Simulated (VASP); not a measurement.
Here is a VASP 6.6.1 calculation.

Contents of INCAR:

```
PREC = Accurate
ENCUT = 520
EDIFF = 1E-7
ISMEAR = -1
SIGMA = 0.05
LREAL = F
LASPH = T
NELM = 100
ALGO = Normal
ISIF = 2
LWAVE = F
LCHARG = T
LDIPOL = T
IDIPOL = 3
DIPOL = 0.5 0.5 0.500
GGA = PE
LELF = T
LVHAR = T
LVACPOTAV = T
NBANDS = 38
```

The input KPOINTS:

```
Automatic mesh
0
Gamma
  7 6 1
```

Contents of POSCAR:

```
SrSi
1.0
    4.0400000000      0.0000000000      0.0000000000
    0.0000000000      4.8300000000      0.0000000000
    0.0000000000      0.0000000000     23.8374000000
Sr Si
4 4
Direct
    0.2500000000      0.0000000000      0.3146316293
    0.7500000000      0.0000000000      0.4477166134
    0.2500000000      0.5000000000      0.5522833866
    0.7500000000      0.5000000000      0.6853683707
    0.7500000000      0.5000000000      0.3498040894
    0.2500000000      0.5000000000      0.4125441533
    0.7500000000      0.0000000000      0.5874558467
    0.2500000000      0.0000000000      0.6501959106
```

Potentials or basis: VASP PAW PBE potentials, release 64 (Sr_sv, Si).

Launch:

```sh
$ cat potpaw_PBE.64/Sr_sv/POTCAR potpaw_PBE.64/Si/POTCAR > POTCAR
$ mpirun -np 1 vasp_std > vasp.out
```

Question: Predict the band gap on the k mesh.

Answer: None (metal or under the smearing width).

Question: Predict the work function of the lower face.

Answer: 1.80 eV.

Question: Estimate the work function of the upper face.

Answer: 1.80 eV.

Question: Estimate the largest force.

Answer: 0.317 eV/Å.

Forces in eV/Å, atoms in the order of the input:
```
Sr   0.000  0.000  0.131
Sr   0.000  0.000 -0.098
Sr   0.000  0.000  0.098
Sr   0.000  0.000 -0.131
Si   0.000  0.000  0.185
Si   0.000  0.000 -0.317
Si   0.000  0.000  0.317
Si   0.000  0.000 -0.185
```

Time and hardware: the PBE single point behind this (8 atoms in its input) took 5.1 min of wall time on one MPI rank of Intel Xeon 6975P-C (Granite Rapids). The host was shared with other jobs.
